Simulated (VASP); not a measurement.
**Band gap of CaF2 (Fluorite): cutoff, mesh and cell**

How far does the LDA gap of CaF2 (Fluorite) depend on cutoff, mesh and cell? The starting structure is a measured crystal structure from the Crystallography Open Database. Cell and atoms stay as given unless a step says otherwise.

Program: VASP 6.6.1. Level of theory: Kohn-Sham DFT with plane waves and PAW; LDA. Results are calculated unless marked as measured.

### 1. The structure

Symmetry: Fm-3m, No. 225, cubic system. Conventional cell: a = 5.462 Å, b = 5.462 Å, c = 5.462 Å, α = 90.00°, β = 90.00°, γ = 90.00°. Nearest to Ca lie 8 F at 2.37 Å. Nearest to F lie 4 Ca at 2.37 Å. Farther neighbours and most contacts between anions are not listed.

### 2. Reference bands

File INCAR:

```
SYSTEM = CaF2
PREC = Accurate
ENCUT = 460
EDIFF = 1E-06
NELM = 100
ISMEAR = 0
SIGMA = 0.03
LREAL = .FALSE.
ALGO = Normal
GGA = CA
NBANDS = 25
LORBIT = 11
LWAVE = .FALSE.
LCHARG = .FALSE.
KPAR = 4
```

File POSCAR:

```
CaF2
1.0
    0.0000000000      2.7310000000      2.7310000000
    2.7310000000      0.0000000000      2.7310000000
    2.7310000000      2.7310000000      0.0000000000
Ca F
1 2
Direct
    0.0000000000      0.0000000000      0.0000000000
    0.7500000000      0.7500000000      0.7500000000
    0.2500000000      0.2500000000      0.2500000000
```

File KPOINTS:

```
Automatic mesh
0
Gamma
8 8 8
0 0 0
```

File KPOINTS_OPT:

```
Line mode
10
Line-mode
Reciprocal
  0.00000000   0.00000000   0.00000000 GAMMA
  0.50000000   0.00000000   0.50000000 X

  0.50000000   0.00000000   0.50000000 X
  0.50000000   0.25000000   0.75000000 W

  0.50000000   0.25000000   0.75000000 W
  0.37500000   0.37500000   0.75000000 K

  0.37500000   0.37500000   0.75000000 K
  0.00000000   0.00000000   0.00000000 GAMMA

  0.00000000   0.00000000   0.00000000 GAMMA
  0.50000000   0.50000000   0.50000000 L

  0.50000000   0.50000000   0.50000000 L
  0.62500000   0.25000000   0.62500000 U

  0.62500000   0.25000000   0.62500000 U
  0.50000000   0.25000000   0.75000000 W

  0.50000000   0.25000000   0.75000000 W
  0.50000000   0.50000000   0.50000000 L

  0.50000000   0.50000000   0.50000000 L
  0.37500000   0.37500000   0.75000000 K

  0.62500000   0.25000000   0.62500000 U
  0.50000000   0.00000000   0.50000000 X
```

Potentials, in the order of the species: Ca_sv and F (LDA family, release 64).

The run is started by

```console
mpirun -np 4 vasp_std
```

The log of the run:

```text
[banner, memory and clock lines left out]
running    4 mpi-ranks, on    1 nodes
 distrk:  each k-point on    1 cores,    4 groups
 distr:  one band on    1 cores,    1 groups

 POSCAR found type information on POSCAR CaF
 POSCAR found :  2 types and       3 ions
 LDA part: xc-table for (Slater(with rela. corr.)+CA(PZ))
 , standard interpolation
 POSCAR, INCAR and KPOINTS ok, starting setup
 FFT: planning ... GRIDC
 FFT: planning ... GRID_SOFT
 FFT: planning ... GRID
 WAVECAR not read
 entering main loop
       N       E                     dE             d eps       ncg     rms          rms(c)
DAV:   1     0.180889103833E+03    0.18089E+03   -0.12076E+04  1450   0.890E+02
DAV:   2    -0.117419935390E+02   -0.19263E+03   -0.18536E+03  1703   0.272E+02
DAV:   3    -0.200210831120E+02   -0.82791E+01   -0.82271E+01  1728   0.569E+01
DAV:   4    -0.202355066914E+02   -0.21442E+00   -0.21424E+00  1801   0.776E+00
DAV:   5    -0.202381227311E+02   -0.26160E-02   -0.26158E-02  1716   0.814E-01    0.767E+00
DAV:   6    -0.190299713814E+02    0.12082E+01   -0.32096E+00  1558   0.115E+01    0.301E+00
DAV:   7    -0.189861694635E+02    0.43802E-01   -0.10490E-01  1699   0.257E+00    0.172E+00
DAV:   8    -0.189650225703E+02    0.21147E-01   -0.34997E-02  1732   0.158E+00    0.245E-01
DAV:   9    -0.189649783855E+02    0.44185E-04   -0.26960E-03  1669   0.363E-01    0.885E-02
DAV:  10    -0.189652954387E+02   -0.31705E-03   -0.43369E-04  1574   0.141E-01    0.201E-02
DAV:  11    -0.189652921529E+02    0.32858E-05   -0.61135E-05  1708   0.550E-02    0.143E-02
DAV:  12    -0.189652880451E+02    0.41078E-05   -0.11962E-05  1771   0.294E-02    0.190E-03
DAV:  13    -0.189652881316E+02   -0.86501E-07   -0.91282E-07  1214   0.764E-03
   1 F= -.18965288E+02 E0= -.18965288E+02  d E =-.762169E-44
 Start KPOINTS_OPT (optional k-point list driver)
k-point batch [1-29\100]
       N       E                     dE             ncg
DAV:   1    -0.278028547708E+04   -0.24112E+05     1450
DAV:   2    -0.830158646340E+04   -0.55213E+04     1729
DAV:   3    -0.853467112922E+04   -0.23308E+03     1687
DAV:   4    -0.853893296874E+04   -0.42618E+01     1682
DAV:   5    -0.853901878980E+04   -0.85821E-01     1571
DAV:   6    -0.853902085798E+04   -0.20682E-02     1673
DAV:   7    -0.853902090955E+04   -0.51571E-04     1537
DAV:   8    -0.853902091081E+04   -0.12585E-05     1124
DAV:   9    -0.853902091089E+04   -0.85107E-07      853
[...]
k-point batch [88-100\100]
       N       E                     dE             ncg
DAV:   1     0.116150303832E+05   -0.12963E+05      650
DAV:   2     0.909489522403E+04   -0.25201E+04      796
DAV:   3     0.898994234843E+04   -0.10495E+03      772
DAV:   4     0.898807573545E+04   -0.18666E+01      702
DAV:   5     0.898804001603E+04   -0.35719E-01      724
DAV:   6     0.898803920603E+04   -0.81000E-03      714
DAV:   7     0.898803918494E+04   -0.21089E-04      736
DAV:   8     0.898803918444E+04   -0.50120E-06      466
```

It took 58 s on 4 MPI ranks of AMD EPYC 7R43, shared host; peak memory 0.54 GiB.

Lines that name or quote the potential files are left out of all logs, and their timing lines are given in words.

Parts of OUTCAR (step 2):

```text
ion  position               nearest neighbor table
   1  0.000  0.000  0.000-   2 2.37   2 2.37   2 2.37   2 2.37   3 2.37   3 2.37   3 2.37   3 2.37

  LATTYP: Found a face centered cubic cell.
 ALAT       =     5.4620000000

 Subroutine GETGRP returns: Found 48 space group operations
 (whereof 48 operations were pure point group operations)

The static configuration has the point symmetry O_h .

 Found     29 irreducible k-points:

   k-points           NKPTS =     29   k-points in BZ     NKDIM =     29   number of bands    NBANDS=     25

   dimension x,y,z NGX =    28 NGY =   28 NGZ =   28
   dimension x,y,z NGXF=    56 NGYF=   56 NGZF=   56

   ENCUT  =  460.0 eV  33.81 Ry    5.81 a.u.   6.75  6.75  6.75*2*pi/ulx,y,z

   NELECT =      24.0000    total number of electrons

 k-points in reciprocal lattice and weights: Automatic mesh
   0.00000000  0.00000000  0.00000000       0.002
   0.12500000  0.00000000  0.00000000       0.016
   0.25000000  0.00000000  0.00000000       0.016
   0.37500000  0.00000000  0.00000000       0.016
   0.50000000  0.00000000  0.00000000       0.008
   0.12500000  0.12500000  0.00000000       0.012
   0.25000000  0.12500000  0.00000000       0.047
   0.37500000  0.12500000  0.00000000       0.047
   0.50000000  0.12500000  0.00000000       0.047
[...]
-0.37500000  0.50000000  0.12500000       0.023
  -0.25000000  0.50000000  0.25000000       0.012

 average (electrostatic) potential at core
       1 -45.7300       2 -76.8498       3 -76.8498

 E-fermi :  -1.0756

 k-point     1 :       0.0000    0.0000    0.0000
  band No.  band energies     occupation
    ...
      8      -3.5350      2.00000
      9      -3.5350      2.00000
     10      -1.6250      2.00000
     11      -1.6250      2.00000
     12      -1.6250      2.00000
     13       5.5438      0.00000
     14       7.6718      0.00000
     15       7.6718      0.00000
     16       9.8347      0.00000
     17       9.8347      0.00000
    ...

 k-point     2 :       0.1250    0.0000    0.0000
  band No.  band energies     occupation
    ...
      8      -3.4622      2.00000
      9      -3.4019      2.00000
     10      -1.8149      2.00000
     11      -1.6989      2.00000
     12      -1.6989      2.00000
     13       5.9492      0.00000
     14       7.7052      0.00000
     15       7.7052      0.00000
     16       9.6816      0.00000
     17       9.7948      0.00000
    ...

 k-point     3 :       0.2500    0.0000    0.0000
  band No.  band energies     occupation
    ...
      8      -3.2730      2.00000
      9      -3.0890      2.00000
     10      -2.2107      2.00000
     11      -1.8857      2.00000
     12      -1.8857      2.00000
     13       6.8686      0.00000
     14       7.7851      0.00000
     15       7.7851      0.00000
     16       9.4204      0.00000
     17       9.6955      0.00000
    ...

  Total       -1.9130510     -1.9130510     -1.9130510      0.0000000      0.0000000      0.0000000
  in kB      -75.2388317    -75.2388317    -75.2388317      0.0000000      0.0000000      0.0000000
  external PRESSURE =     -75.2388317 kB  Pullay stress =       0.0000000 kB

  energy-cutoff  :      460.00
  volume of cell :       40.74
      direct lattice vectors                 reciprocal lattice vectors
     0.000000000  2.731000000  2.731000000    -0.183083120  0.183083120  0.183083120
     2.731000000  0.000000000  2.731000000     0.183083120 -0.183083120  0.183083120
     2.731000000  2.731000000  0.000000000     0.183083120  0.183083120 -0.183083120

 POSITION                                       TOTAL-FORCE (eV/Angst)
 -----------------------------------------------------------------------------------
      0.00000      0.00000      0.00000        -0.000000     -0.000000     -0.000000
      4.09650      4.09650      4.09650         0.000000      0.000000      0.000000
      1.36550      1.36550      1.36550        -0.000000     -0.000000     -0.000000
 -----------------------------------------------------------------------------------
    total drift:                                0.000000      0.000000      0.000000

  FREE ENERGIE OF THE ION-ELECTRON SYSTEM (eV)
  ---------------------------------------------------
  free  energy   TOTEN  =       -18.9652881316 eV

  energy  without entropy=      -18.9652881316  energy(sigma->0) =      -18.96528813

 total charge
# of ion       s       p       d       tot
------------------------------------------
    1        2.021   5.860   0.224   8.105
    2        1.734   4.364   0.000   6.098
    3        1.734   4.364   0.000   6.098
--------------------------------------------------
tot          5.489  14.588   0.224  20.301

[... 3 further parts left out ...]
```

At this level the cell is under a tension of 7.5 GPa, so at these settings it is away from equilibrium.

The reference gap is 6.907 eV.

### 3. Bands with cell and atoms relaxed by LDA

Against step 2 the input has another starting structure. The cell comes from a relaxation at this level, not shown (38.02 Å³).

INCAR is that of step 2.

File POSCAR:

```
CaF2
1.0
    0.0000000000      2.6688892325      2.6688892325
    2.6688892325      0.0000000000      2.6688892325
    2.6688892325      2.6688892325      0.0000000000
Ca F
1 2
Direct
    0.0000000000      0.0000000000      0.0000000000
    0.7500000000      0.7500000000      0.7500000000
    0.2500000000      0.2500000000      0.2500000000
```

KPOINTS is that of step 2.

KPOINTS_OPT is that of step 2.

The run is started by

```console
mpirun -np 4 vasp_std
```

The log of the run:

```text
[... set-up lines as in an earlier step ...]
 entering main loop
       N       E                     dE             d eps       ncg     rms          rms(c)
DAV:   1     0.180907633987E+03    0.18091E+03   -0.11980E+04  1450   0.896E+02
DAV:   2    -0.119346771225E+02   -0.19284E+03   -0.18566E+03  1702   0.275E+02
DAV:   3    -0.201133100243E+02   -0.81786E+01   -0.81314E+01  1726   0.573E+01
DAV:   4    -0.202845303693E+02   -0.17122E+00   -0.17111E+00  1781   0.741E+00
[...]
DAV:  11    -0.190157986249E+02    0.34214E-05   -0.40501E-05  1746   0.452E-02    0.900E-03
DAV:  12    -0.190157973931E+02    0.12318E-05   -0.48484E-06  1800   0.223E-02    0.238E-03
DAV:  13    -0.190157974091E+02   -0.16058E-07   -0.49051E-07  1006   0.628E-03
   1 F= -.19015797E+02 E0= -.19015797E+02  d E =-.749651E-18
 Start KPOINTS_OPT (optional k-point list driver)
k-point batch [1-29\100]
       N       E                     dE             ncg
DAV:   1    -0.245256792165E+04   -0.23360E+05     1450
DAV:   2    -0.801027441594E+04   -0.55577E+04     1734
DAV:   3    -0.823966704482E+04   -0.22939E+03     1739
DAV:   4    -0.824378246633E+04   -0.41154E+01     1566
DAV:   5    -0.824385773549E+04   -0.75269E-01     1647
DAV:   6    -0.824385936394E+04   -0.16284E-02     1625
DAV:   7    -0.824385940029E+04   -0.36352E-04     1644
DAV:   8    -0.824385940105E+04   -0.75520E-06     1092
[...]
k-point batch [88-100\100]
       N       E                     dE             ncg
DAV:   1     0.111920119693E+05   -0.12608E+05      650
DAV:   2     0.875014231646E+04   -0.24419E+04      770
DAV:   3     0.864927350187E+04   -0.10087E+03      759
DAV:   4     0.864761370784E+04   -0.16598E+01      687
DAV:   5     0.864758158539E+04   -0.32122E-01      727
DAV:   6     0.864758082135E+04   -0.76404E-03      694
DAV:   7     0.864758080211E+04   -0.19236E-04      746
DAV:   8     0.864758080167E+04   -0.43474E-06      442
```

Run time: 51 s. Hardware: 4 MPI ranks; peak memory 0.51 GiB.

Parts of OUTCAR (step 3):

```text
  Total       -0.3730269     -0.3730269     -0.3730269     -0.0000000     -0.0000000      0.0000000
  in kB      -15.7191506    -15.7191506    -15.7191506     -0.0000000     -0.0000000      0.0000000
  external PRESSURE =     -15.7191506 kB  Pullay stress =       0.0000000 kB

 POSITION                                       TOTAL-FORCE (eV/Angst)
 -----------------------------------------------------------------------------------
      0.00000      0.00000      0.00000        -0.000000     -0.000000     -0.000000
      4.00333      4.00333      4.00333        -0.000000     -0.000000     -0.000000
      1.33444      1.33444      1.33444         0.000000      0.000000      0.000000
 -----------------------------------------------------------------------------------
    total drift:                                0.000000      0.000000      0.000000

  FREE ENERGIE OF THE ION-ELECTRON SYSTEM (eV)
  ---------------------------------------------------
  free  energy   TOTEN  =       -19.0157974091 eV

  energy  without entropy=      -19.0157974091  energy(sigma->0) =      -19.01579741

[... 1 part as in an earlier step ...]

[... 2 further parts left out ...]
[key lines of the parts left out:]
E-fermi :  -0.8015
```

With cell and atoms relaxed by LDA the gap is 7.318 eV, +0.411 eV from the reference.

### 4. Bands with no band path

Against step 2 the input has no band path (also changed: NBANDS).

Edit INCAR of step 3 so:

```diff
@@ -10,3 +10,3 @@
 GGA = CA
-NBANDS = 25
+NBANDS = 18
 LORBIT = 11
```

File POSCAR:

```
CaF2
1.0
    0.0000000000      2.7310000000      2.7310000000
    2.7310000000      0.0000000000      2.7310000000
    2.7310000000      2.7310000000      0.0000000000
Ca F
1 2
Direct
    0.0000000000      0.0000000000      0.0000000000
    0.7500000000      0.7500000000      0.7500000000
    0.2500000000      0.2500000000      0.2500000000
```

KPOINTS is that of step 3.

The run is started by

```console
mpirun -np 4 vasp_std
```

The log of the run:

```text
[... set-up lines as in an earlier step ...]
 entering main loop
       N       E                     dE             d eps       ncg     rms          rms(c)
DAV:   1     0.197334540206E+03    0.19733E+03   -0.12884E+04  1044   0.124E+03
DAV:   2    -0.106628051601E+02   -0.20800E+03   -0.20365E+03  1284   0.338E+02
DAV:   3    -0.199186964380E+02   -0.92559E+01   -0.92292E+01  1168   0.773E+01
DAV:   4    -0.202359063595E+02   -0.31721E+00   -0.31698E+00  1698   0.110E+01
[...]
DAV:  10    -0.189652855886E+02   -0.14682E-03   -0.46008E-04  1164   0.188E-01    0.153E-02
DAV:  11    -0.189652886232E+02   -0.30347E-05   -0.20079E-05  1382   0.449E-02    0.785E-03
DAV:  12    -0.189652881438E+02    0.47941E-06   -0.55422E-06  1590   0.233E-02
   1 F= -.18965288E+02 E0= -.18965288E+02  d E =-.265394E-15
```

It took 16 s on 4 MPI ranks; peak memory 0.47 GiB; 59 s of CPU time.

From OUTCAR (step 4):

```text
  Total       -1.9232861     -1.9232861     -1.9232861      0.0000000      0.0000000      0.0000000
  in kB      -75.6413689    -75.6413689    -75.6413689      0.0000000      0.0000000      0.0000000
  external PRESSURE =     -75.6413689 kB  Pullay stress =       0.0000000 kB

 POSITION                                       TOTAL-FORCE (eV/Angst)
 -----------------------------------------------------------------------------------
      0.00000      0.00000      0.00000         0.000000     -0.000000     -0.000000
      4.09650      4.09650      4.09650        -0.000000      0.000000     -0.000000
      1.36550      1.36550      1.36550        -0.000000      0.000000      0.000000
 -----------------------------------------------------------------------------------
    total drift:                                0.000000      0.000000      0.000000

  FREE ENERGIE OF THE ION-ELECTRON SYSTEM (eV)
  ---------------------------------------------------
  free  energy   TOTEN  =       -18.9652881438 eV

  energy  without entropy=      -18.9652881438  energy(sigma->0) =      -18.96528814

[... 1 part as in an earlier step ...]

[... 2 further parts left out ...]
[key lines of the parts left out:]
E-fermi :  -1.2091
```

With no band path the gap is 6.908 eV, +0.000 eV from the reference, read on the mesh alone.

### 5. Bands with a cutoff of 640 eV

Against step 2 the input has ENCUT = 640.

Edit INCAR of step 4 so:

```diff
@@ -2,3 +2,3 @@
 PREC = Accurate
-ENCUT = 460
+ENCUT = 640
 EDIFF = 1E-06
@@ -10,3 +10,3 @@
 GGA = CA
-NBANDS = 18
+NBANDS = 25
 LORBIT = 11
```

POSCAR is that of step 4.

KPOINTS is that of step 4.

KPOINTS_OPT is that of step 3.

The run is started by

```console
mpirun -np 4 vasp_std
```

The log of the run:

```text
[... set-up lines as in an earlier step ...]
 entering main loop
       N       E                     dE             d eps       ncg     rms          rms(c)
DAV:   1     0.223440942724E+03    0.22344E+03   -0.14388E+04  1458   0.114E+03
DAV:   2    -0.887240811745E+01   -0.23231E+03   -0.22182E+03  1637   0.317E+02
DAV:   3    -0.199815802182E+02   -0.11109E+02   -0.11037E+02  1748   0.698E+01
DAV:   4    -0.202398019194E+02   -0.25822E+00   -0.25804E+00  1892   0.899E+00
[...]
DAV:  11    -0.189642588437E+02    0.27943E-05   -0.60805E-05  1690   0.552E-02    0.152E-02
DAV:  12    -0.189642544057E+02    0.44380E-05   -0.13187E-05  1861   0.310E-02    0.203E-03
DAV:  13    -0.189642544869E+02   -0.81172E-07   -0.96652E-07  1205   0.807E-03
   1 F= -.18964254E+02 E0= -.18964254E+02  d E =-.357703E-42
 Start KPOINTS_OPT (optional k-point list driver)
k-point batch [1-29\100]
       N       E                     dE             ncg
DAV:   1    -0.189574023174E+04   -0.26487E+05     1450
DAV:   2    -0.823464237421E+04   -0.63389E+04     1657
DAV:   3    -0.853272984422E+04   -0.29809E+03     1790
DAV:   4    -0.853939197291E+04   -0.66621E+01     1592
DAV:   5    -0.853952104076E+04   -0.12907E+00     1614
DAV:   6    -0.853952418143E+04   -0.31407E-02     1597
DAV:   7    -0.853952426118E+04   -0.79746E-04     1622
DAV:   8    -0.853952426321E+04   -0.20331E-05     1186
DAV:   9    -0.853952426333E+04   -0.11621E-06      903
[...]
k-point batch [88-100\100]
       N       E                     dE             ncg
DAV:   1     0.134437582382E+05   -0.14109E+05      650
DAV:   2     0.106373723185E+05   -0.28064E+04      772
DAV:   3     0.105072760751E+05   -0.13010E+03      784
DAV:   4     0.105043371041E+05   -0.29390E+01      695
DAV:   5     0.105042781706E+05   -0.58934E-01      717
DAV:   6     0.105042767438E+05   -0.14268E-02      677
DAV:   7     0.105042767053E+05   -0.38530E-04      761
DAV:   8     0.105042767042E+05   -0.10305E-05      508
DAV:   9     0.105042767042E+05   -0.48492E-07      356
```

Run time: 74 s. Hardware: 4 MPI ranks; peak memory 0.7 GiB.

(Part 1 of 2 ends here.)

[Lines on the potential files, build, host, timing and source positions are cut from VASP's logs without a mark.]

[Logs are printed without paths, hosts, clocks, repeated set-up lines and the standing remarks that a program may print on its own settings, such as how far it seeks lower states.]

[Hosts, paths, dates, database ids (printed as entryN), source tags and the programs' standing remarks are cut or masked in the printed files.]
